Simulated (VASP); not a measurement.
# HfOs (P1) in VASP: a series of runs, part 2 of 3

VASP 6.6.1. Earlier steps stand in the parts before.

## (3) Single point, PBEsol

Input file INCAR:

```
PREC = Accurate
ENCUT = 520
EDIFF = 1E-7
ISMEAR = -1
SIGMA = 0.1
LREAL = False
LASPH = True
NELM = 60
ALGO = Normal
ISIF = 2
LWAVE = False
LCHARG = False
GGA = PS
NBANDS = 16
```

Input file KPOINTS:

```
Automatic mesh
0
Gamma
  6 6 6
```

Input file POSCAR:

```
HfOs
1.0
    3.2269600000     -0.0374900000      0.0204200000
   -0.0374900000      3.2793100000     -0.0152400000
    0.0204200000     -0.0152400000      3.2548500000
Hf Os
1 1
Direct
    0.9983100000      0.0017400000      0.9998800000
    0.4920609209      0.4970234498      0.5056908471
```

Potentials or basis: VASP PAW PBE potentials, release 64 (Hf_pv, Os).

Launch:

```sh
$ cat potpaw_PBE.64/Hf_pv/POTCAR potpaw_PBE.64/Os/POTCAR > POTCAR
$ mpirun -np 1 vasp_std > vasp.out
```

OUTCAR:

```text
PREC = Accurate
   ENCUT = 520
   EDIFF = 1E-7
   ISMEAR = -1
   LREAL = False
   LASPH = True
   NELM = 60
   ISIF = 2
   GGA = PS

 ion  position               nearest neighbor table
   1  0.998  0.002  1.000-   2 2.76   2 2.79   2 2.81   2 2.81   2 2.82   2 2.83   2 2.85   2 2.87

   2  0.492  0.497  0.506-   1 2.76   1 2.79   1 2.81   1 2.81   1 2.82   1 2.83   1 2.85   1 2.87

  LATTYP: Found a triclinic cell.
 ALAT       =     7.8971314509
 B/A-ratio  =     0.4086600800
 C/A-ratio  =     0.9195419272
 COS(alpha) =     0.0009229007
 COS(beta)  =     0.5525512692
 COS(gamma) =     0.8129529960

  Lattice vectors:

 A1 = (  -6.4368500000,  -3.1890900000,  -3.2804500000)
 A2 = (  -3.2269600000,   0.0374900000,  -0.0204200000)
 A3 = (  -0.0033500000,  -3.2488300000,  -6.4944600000)

Analysis of symmetry for initial positions (statically):
=====================================================================
 Subroutine PRICEL returns:
 Original cell was already a primitive cell.

 Routine SETGRP: Setting up the symmetry group for a
 triclinic supercell.

 Subroutine GETGRP returns: Found  1 space group operations
 (whereof  1 operations were pure point group operations)
 out of a pool of  2 trial point group operations.

The static configuration has the point symmetry C_1 .

Analysis of symmetry for dynamics (positions and initial velocities):
=====================================================================
 Subroutine PRICEL returns:
 Original cell was already a primitive cell.

 Routine SETGRP: Setting up the symmetry group for a
 triclinic supercell.

 Subroutine GETGRP returns: Found  1 space group operations
 (whereof  1 operations were pure point group operations)
 out of a pool of  2 trial point group operations.

The dynamic configuration has the point symmetry C_1 .

 Subroutine INISYM returns: Found  1 space group operations
 (whereof  1 operations are pure point group operations),
 and found     1 'primitive' translations

----------------------------------------------------------------------------------------

                                     Primitive cell

  volume of cell :      34.4368

  direct lattice vectors                    reciprocal lattice vectors
     3.226960000 -0.037490000  0.020420000     0.309942445  0.003534390 -0.001927942
    -0.037490000  3.279310000 -0.015240000     0.003534390  0.304989138  0.001405860
     0.020420000 -0.015240000  3.254850000    -0.001927942  0.001405860  0.307252498

  length of vectors
     3.227242371  3.279559701  3.254949732     0.309968592  0.305012856  0.307261763

  position of ions in fractional coordinates (direct lattice)
     0.998310000  0.001740000  0.999880000
     0.492060921  0.497023450  0.505690847

  ion indices of the primitive-cell ions
   primitive index   ion index
                 1           1
                 2           2

----------------------------------------------------------------------------------------

 KPOINTS: Automatic mesh

Automatic generation of k-mesh.
 Grid dimensions read from file:
 generate k-points for:    6    6    6

 Generating k-lattice:

  Cartesian coordinates                     Fractional coordinates (reciprocal lattice)
     0.051657074  0.000589065 -0.000321324     0.166666667 -0.000000000  0.000000000
     0.000589065  0.050831523  0.000234310     0.000000000  0.166666667 -0.000000000
    -0.000321324  0.000234310  0.051208750     0.000000000  0.000000000  0.166666667

  Length of vectors
     0.051661432  0.050835476  0.051210294

  Shift w.r.t. Gamma in fractional coordinates (k-lattice)
     0.000000000  0.000000000  0.000000000

 Subroutine IBZKPT returns following result:
 ===========================================

 Found    112 irreducible k-points:

 Following reciprocal coordinates:
            Coordinates               Weight
  0.000000  0.000000  0.000000      1.000000
  0.166667 -0.000000  0.000000      2.000000
  0.333333  0.000000  0.000000      2.000000
  0.500000  0.000000 -0.000000      1.000000
 -0.000000  0.166667  0.000000      2.000000
  0.166667  0.166667  0.000000      2.000000
[... 16 lines left out ...]
  0.333333  0.000000  0.166667      2.000000
  0.500000  0.000000  0.166667      2.000000
 [... further k-points ...]
   k-points           NKPTS =    112   k-points in BZ     NKDIM =    112   number of bands    NBANDS=     16
   number of dos      NEDOS =    301   number of ions     NIONS =      2
   total plane-waves  NPLWV =  13824
   dimension x,y,z NGX =    24 NGY =   24 NGZ =   24
   dimension x,y,z NGXF=    48 NGYF=   48 NGZF=   48
   ions per type =               1   1
   NGX,Y,Z   is equivalent  to a cutoff of  12.36, 12.17, 12.26 a.u.
   NGXF,Y,Z  is equivalent  to a cutoff of  24.73, 24.33, 24.52 a.u.
 SYSTEM =  unknown system
   PREC   = accura    normal or accurate (medium, high low for compatibility)
   ISTART =      0    job   : 0-new  1-cont  2-samecut
   ICHARG =      2    charge: 1-file 2-atom 10-const
   ISPIN  =      1    spin polarized calculation?
   LNONCOLLINEAR =      F non collinear calculations
   LSORBIT =      F    spin-orbit coupling
   LASPH  =      T    aspherical Exc in radial PAW
   ENCUT  =  520.0 eV  38.22 Ry    6.18 a.u.   6.00  6.10  6.05*2*pi/ulx,y,z
   NELM   =     60;   NELMIN=  2; NELMDL= -5     # of ELM steps
   EDIFF  = 0.1E-06   stopping-criterion for ELM
   LREAL  =      F    real-space projection
   EDIFFG = 0.1E-05   stopping-criterion for IOM
   NSW    =      0    number of steps for IOM
   IBRION =     -1    ionic relax: 0-MD 1-quasi-New 2-CG
   NFREE  =      0    steps in history (QN), initial steepest desc. (CG)
   ISIF   =      2    stress and relaxation
   ISYM   =      2    0-nonsym 1-usesym 2-fastsym
   POTIM  = 0.5000    time-step for ionic-motion
   TEBEG  =    0.0;   TEEND  =   0.0 temperature during run
   PSTRESS=    0.0 pullay stress
   NELECT =      18.0000    total number of electrons
   NUPDOWN=      -1.0000    fix difference up-down
   EMIN   =  10.00;   EMAX   =-10.00  energy-range for DOS
   EFERMI =   0.00;   METHOD = LEGACY
   ISMEAR =    -1;   SIGMA  =   0.10  broadening in eV -4-tet -1-fermi 0-gaus
   EFERMI_NEDOS =   21; number of points for ismear=-14 and -15
   IALGO  =     38    algorithm
   IMIX   =      4    mixing-type and parameters
     AMIX     =   0.40;   BMIX     =  1.00
     AMIX_MAG =   1.60;   BMIX_MAG =  1.00
  volume/ion in A,a.u.               =      17.22       116.20
  Fermi-wavevector in a.u.,A,eV,Ry     =   1.318736  2.492051 23.661428  1.739066
  Thomas-Fermi vector in A             =   2.448685
   LORBIT       =      0    0 simple, 1 ext, 2 COOP (PROOUT), +10 PAW based schemes
   GGA     = PS    functional components
   LHFCALC =     F    Hartree Fock is set to
   AEXX    =    0.0000 exact exchange contribution
   IVDW    =     0    specifies the selected vdW correction
   LEPSILON=     F    determine dielectric tensor
   LRPA    =     F    only Hartree local field effects (RPA)
 non-spin polarized calculation
  energy-cutoff  :      520.00
  volume of cell :       34.44
 maximum number of plane-waves:       942
   NGX = 11   NGY = 13   NGZ = 13

 number of electron      18.0000003 magnetization

 Free energy of the ion-electron system (eV)
  ---------------------------------------------------
  ext. energy  EPLUGINS =         0.00000000
  ---------------------------------------------------
  free energy    TOTEN  =       -24.06040132 eV

  energy without entropy =      -24.04153390  energy(sigma->0) =      -24.05096761

 E-fermi :   6.9517     XC(G=0): -12.8041

 val. band max:        6.9349394846   @ k =   0.5000   0.1667   0.5000
 cond. band min:       6.9583080196   @ k =   0.5000   0.5000   0.1667
 fundamental gap:      0.0233685349
 Fermi energy:         6.9517329860

 k-point     1 :       0.0000    0.0000    0.0000
  band No.  band energies     occupation
      1     -23.5114      2.00000
      2     -23.5015      2.00000
      3     -23.4867      2.00000
      4      -2.1581      2.00000
      5       1.5422      2.00000
      6       1.5804      2.00000
[... 8 lines left out ...]
     15      14.5356      0.00000
     16      14.7757      0.00000
[... 419 lines left out ...]
 k-point    24 :       0.5000    0.0000    0.1667
  band No.  band energies     occupation
      1     -23.8839      2.00000
      2     -23.5645      2.00000
      3     -23.4818      2.00000
      4       1.7626      2.00000
      5       2.1822      2.00000
      6       3.5328      2.00000
[... 8 lines left out ...]
     15      13.1658      0.00000
     16      19.5446      0.00000

 [... further k-points ...]

------------------------ aborting loop because EDIFF is reached ----------------------------------------

  FORCE on cell =-STRESS in cart. coord.  units (eV):
  Direction    XX          YY          ZZ          XY          YZ          ZX
  --------------------------------------------------------------------------------------
  -------------------------------------------------------------------------------------
  Total       -0.9777099     -1.8006508     -1.4429160      0.4838968      0.1822304     -0.2450417
  in kB      -45.4880859    -83.7755217    -67.1318628     22.5133616      8.4782951    -11.4005987
  external PRESSURE =     -65.4651568 kB  Pullay stress =       0.0000000 kB

 VOLUME and BASIS-vectors are now :
 -----------------------------------------------------------------------------
  energy-cutoff  :      520.00
  volume of cell :       34.44
      direct lattice vectors                 reciprocal lattice vectors
     3.226960000 -0.037490000  0.020420000     0.309942445  0.003534390 -0.001927942
    -0.037490000  3.279310000 -0.015240000     0.003534390  0.304989138  0.001405860
     0.020420000 -0.015240000  3.254850000    -0.001927942  0.001405860  0.307252498

 POSITION                                       TOTAL-FORCE (eV/Angst)
 -----------------------------------------------------------------------------------
      3.24186     -0.04696      3.27482        -0.151574     -0.115047      0.134658
      1.57955      1.60374      1.64842         0.151574      0.115047     -0.134658
 -----------------------------------------------------------------------------------
    total drift:                               -0.000018     -0.000059      0.000051

  FREE ENERGIE OF THE ION-ELECTRON SYSTEM (eV)
  ---------------------------------------------------
  free  energy   TOTEN  =       -24.0604013220 eV

  energy  without entropy=      -24.0415338989  energy(sigma->0) =      -24.05096761
```

OSZICAR:

```text
N       E                     dE             d eps       ncg     rms          rms(c)
DAV:   1     0.663011467993E+02    0.66301E+02   -0.91862E+03  3592   0.107E+03
DAV:   2    -0.221545049264E+02   -0.88456E+02   -0.80563E+02  4312   0.283E+02
DAV:   3    -0.250875818973E+02   -0.29331E+01   -0.28947E+01  4584   0.383E+01
DAV:   4    -0.251126807356E+02   -0.25099E-01   -0.25091E-01  4328   0.431E+00
DAV:   5    -0.251130437813E+02   -0.36305E-03   -0.36302E-03  4608   0.416E-01    0.690E+01
DAV:   6    -0.243438332913E+02    0.76921E+00   -0.11194E+00  4688   0.773E+00    0.366E+01
DAV:   7    -0.242042124453E+02    0.13962E+00   -0.10371E+00  4432   0.719E+00    0.139E+01
DAV:   8    -0.240649920271E+02    0.13922E+00   -0.38744E-01  4720   0.487E+00    0.190E+00
DAV:   9    -0.240605763047E+02    0.44157E-02   -0.34184E-02  4312   0.142E+00    0.120E+00
DAV:  10    -0.240604018501E+02    0.17445E-03   -0.66086E-04  4648   0.191E-01    0.915E-02
DAV:  11    -0.240604017018E+02    0.14830E-06   -0.22935E-05  4432   0.459E-02    0.135E-01
DAV:  12    -0.240604012469E+02    0.45491E-06   -0.49608E-06  5128   0.161E-02    0.138E-02
DAV:  13    -0.240604013898E+02   -0.14289E-06   -0.55700E-07  4272   0.569E-03    0.112E-02
DAV:  14    -0.240604012884E+02    0.10142E-06   -0.83612E-08  2848   0.239E-03    0.223E-03
DAV:  15    -0.240604013220E+02   -0.33639E-07   -0.10597E-08  2416   0.979E-04
   1 F= -.24060401E+02 E0= -.24050968E+02  d E =-.188674E-01
```

stdout:

```text
POSCAR found type information on POSCAR HfOs
 POSCAR found :  2 types and       2 ions
 scaLAPACK will be used
 -----------------------------------------------------------------------------
|                                                                             |
|                                                                             |
|     You enforced a specific xc type in the INCAR file but a different       |
|     I HOPE YOU KNOW WHAT YOU ARE DOING!                                     |
|                                                                             |
 -----------------------------------------------------------------------------

 LDA part: xc-table for (Slater+PW92), standard interpolation
 POSCAR, INCAR and KPOINTS ok, starting setup
 FFT: planning ... GRIDC
 FFT: planning ... GRID_SOFT
 FFT: planning ... GRID
 WAVECAR not read
 entering main loop
```

Wall time 26 s (1 thread of Intel Xeon Platinum 8375C at 2.90GHz (Ice Lake), shared host); peak memory 0.19 GiB.

Results:

| Quantity | Value |
| --- | --- |
| Free energy | -24.0604 eV |
| Pressure | -6.5 GPa |
| Largest force | 0.233 eV/Å |
| Band gap on the k mesh | zero (bands 9 and 10 overlap by 1.49 eV) |

Forces in eV/Å, atoms in the order of the input:
```
Hf  -0.152 -0.115  0.135
Os   0.152  0.115 -0.135
```

Stress tensor (GPa, compression positive):
```
-4.55  2.25 -1.14
 2.25 -8.38  0.85
-1.14  0.85 -6.71
```

Levels at points of the mesh, in eV from the Fermi level:
| k point | band 5 | band 6 | band 7 | band 8 | band 9 | band 10 | band 11 | band 12 | band 13 | band 14 |
| --- | --- | --- | --- | --- | --- | --- | --- | --- | --- | --- |
| (0.00, 0.00, 0.00) | -5.41 | -5.37 | -1.90 | -1.75 | -1.53 | 2.22 | 2.43 | 5.59 | 5.89 | 6.03 |
| (0.50, 0.00, 0.00) | -4.56 | -3.68 | -1.99 | -1.94 | -0.97 | -0.89 | 0.98 | 1.11 | 1.20 | 3.92 |
| (0.00, 0.50, 0.00) | -4.68 | -3.72 | -1.93 | -1.86 | -1.04 | -0.80 | 0.68 | 1.26 | 1.37 | 4.02 |
| (0.50, 0.50, 0.00) | -5.67 | -3.51 | -3.41 | 0.23 | 0.50 | 0.55 | 0.86 | 3.12 | 5.91 | 5.98 |
| (0.00, 0.00, 0.50) | -4.62 | -3.70 | -1.98 | -1.87 | -1.01 | -0.85 | 0.81 | 1.14 | 1.35 | 3.97 |
| (0.50, 0.00, 0.50) | -5.67 | -3.57 | -3.52 | 0.34 | 0.60 | 0.63 | 0.83 | 3.25 | 5.97 | 6.05 |
| (0.00, 0.50, 0.50) | -5.68 | -3.38 | -3.35 | 0.22 | 0.38 | 0.55 | 0.68 | 2.96 | 5.82 | 6.05 |
| (0.50, 0.50, 0.50) | -3.31 | -3.25 | -2.27 | -2.14 | -2.05 | 0.34 | 0.45 | 3.94 | 6.03 | 6.17 |

Caveat: the cell stands under tension; the PAW data sets were made with another functional, which shifts forces and pressure a little; spin-orbit coupling is left out, which moves the levels of the heavy elements.

[end of part 2 of 3]
